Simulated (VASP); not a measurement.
MoPd: equation of state with LDA

The system is MoPd.

```
CELL_PARAMETERS angstrom
1.35812 0.78411 4.54905
-1.35812 0.78411 4.54905
0.00000 -1.56822 4.54905
ATOMIC_POSITIONS crystal
Pd 0.50000 0.50000 0.50000
Mo 0.00000 0.00000 0.00000
```

The cell comes from a database or a generator and needn't be the stable form of this composition.

```
Program                : VASP 6.6.1
Task                   : equation of state
Functional             : LDA
Potentials or basis    : VASP PAW LDA potentials, release 64 (Pd, Mo_sv)
Cutoff                 : 520 eV
k mesh                 : 10 × 10 × 10
Occupations            : fermi-dirac, width 0.05 eV
Spin                   : no spin polarisation
Ladder                 : gaps
Further INCAR settings : ALGO = Normal; EDIFF = 1e-06
```

| Property | Result |
| --- | --- |
| Equilibrium volume | 14.53 Å³/atom |
| Bulk modulus at fixed shape and positions | 265 GPa |
| Pressure derivative of the bulk modulus | 4.7 (rough: it moves with the points fitted) |

Energy against volume, from the lowest point:
| volume (Å³/atom) | energy (meV/atom) |
| --- | --- |
| 13.952 | 20.63 |
| 14.242 | 4.93 |
| 14.533 | 0.00 |
| 14.824 | 4.69 |
| 15.114 | 17.94 |

All runs of the series together: 5.6 min on 1 thread of AMD EPYC 9R45 96-Core Processor (Zen 5), on a shared host.

Caveat: the cell was scaled at fixed shape and fractional positions, which overstates the stiffness of a crystal with free parameters, most of all of layers and chains.
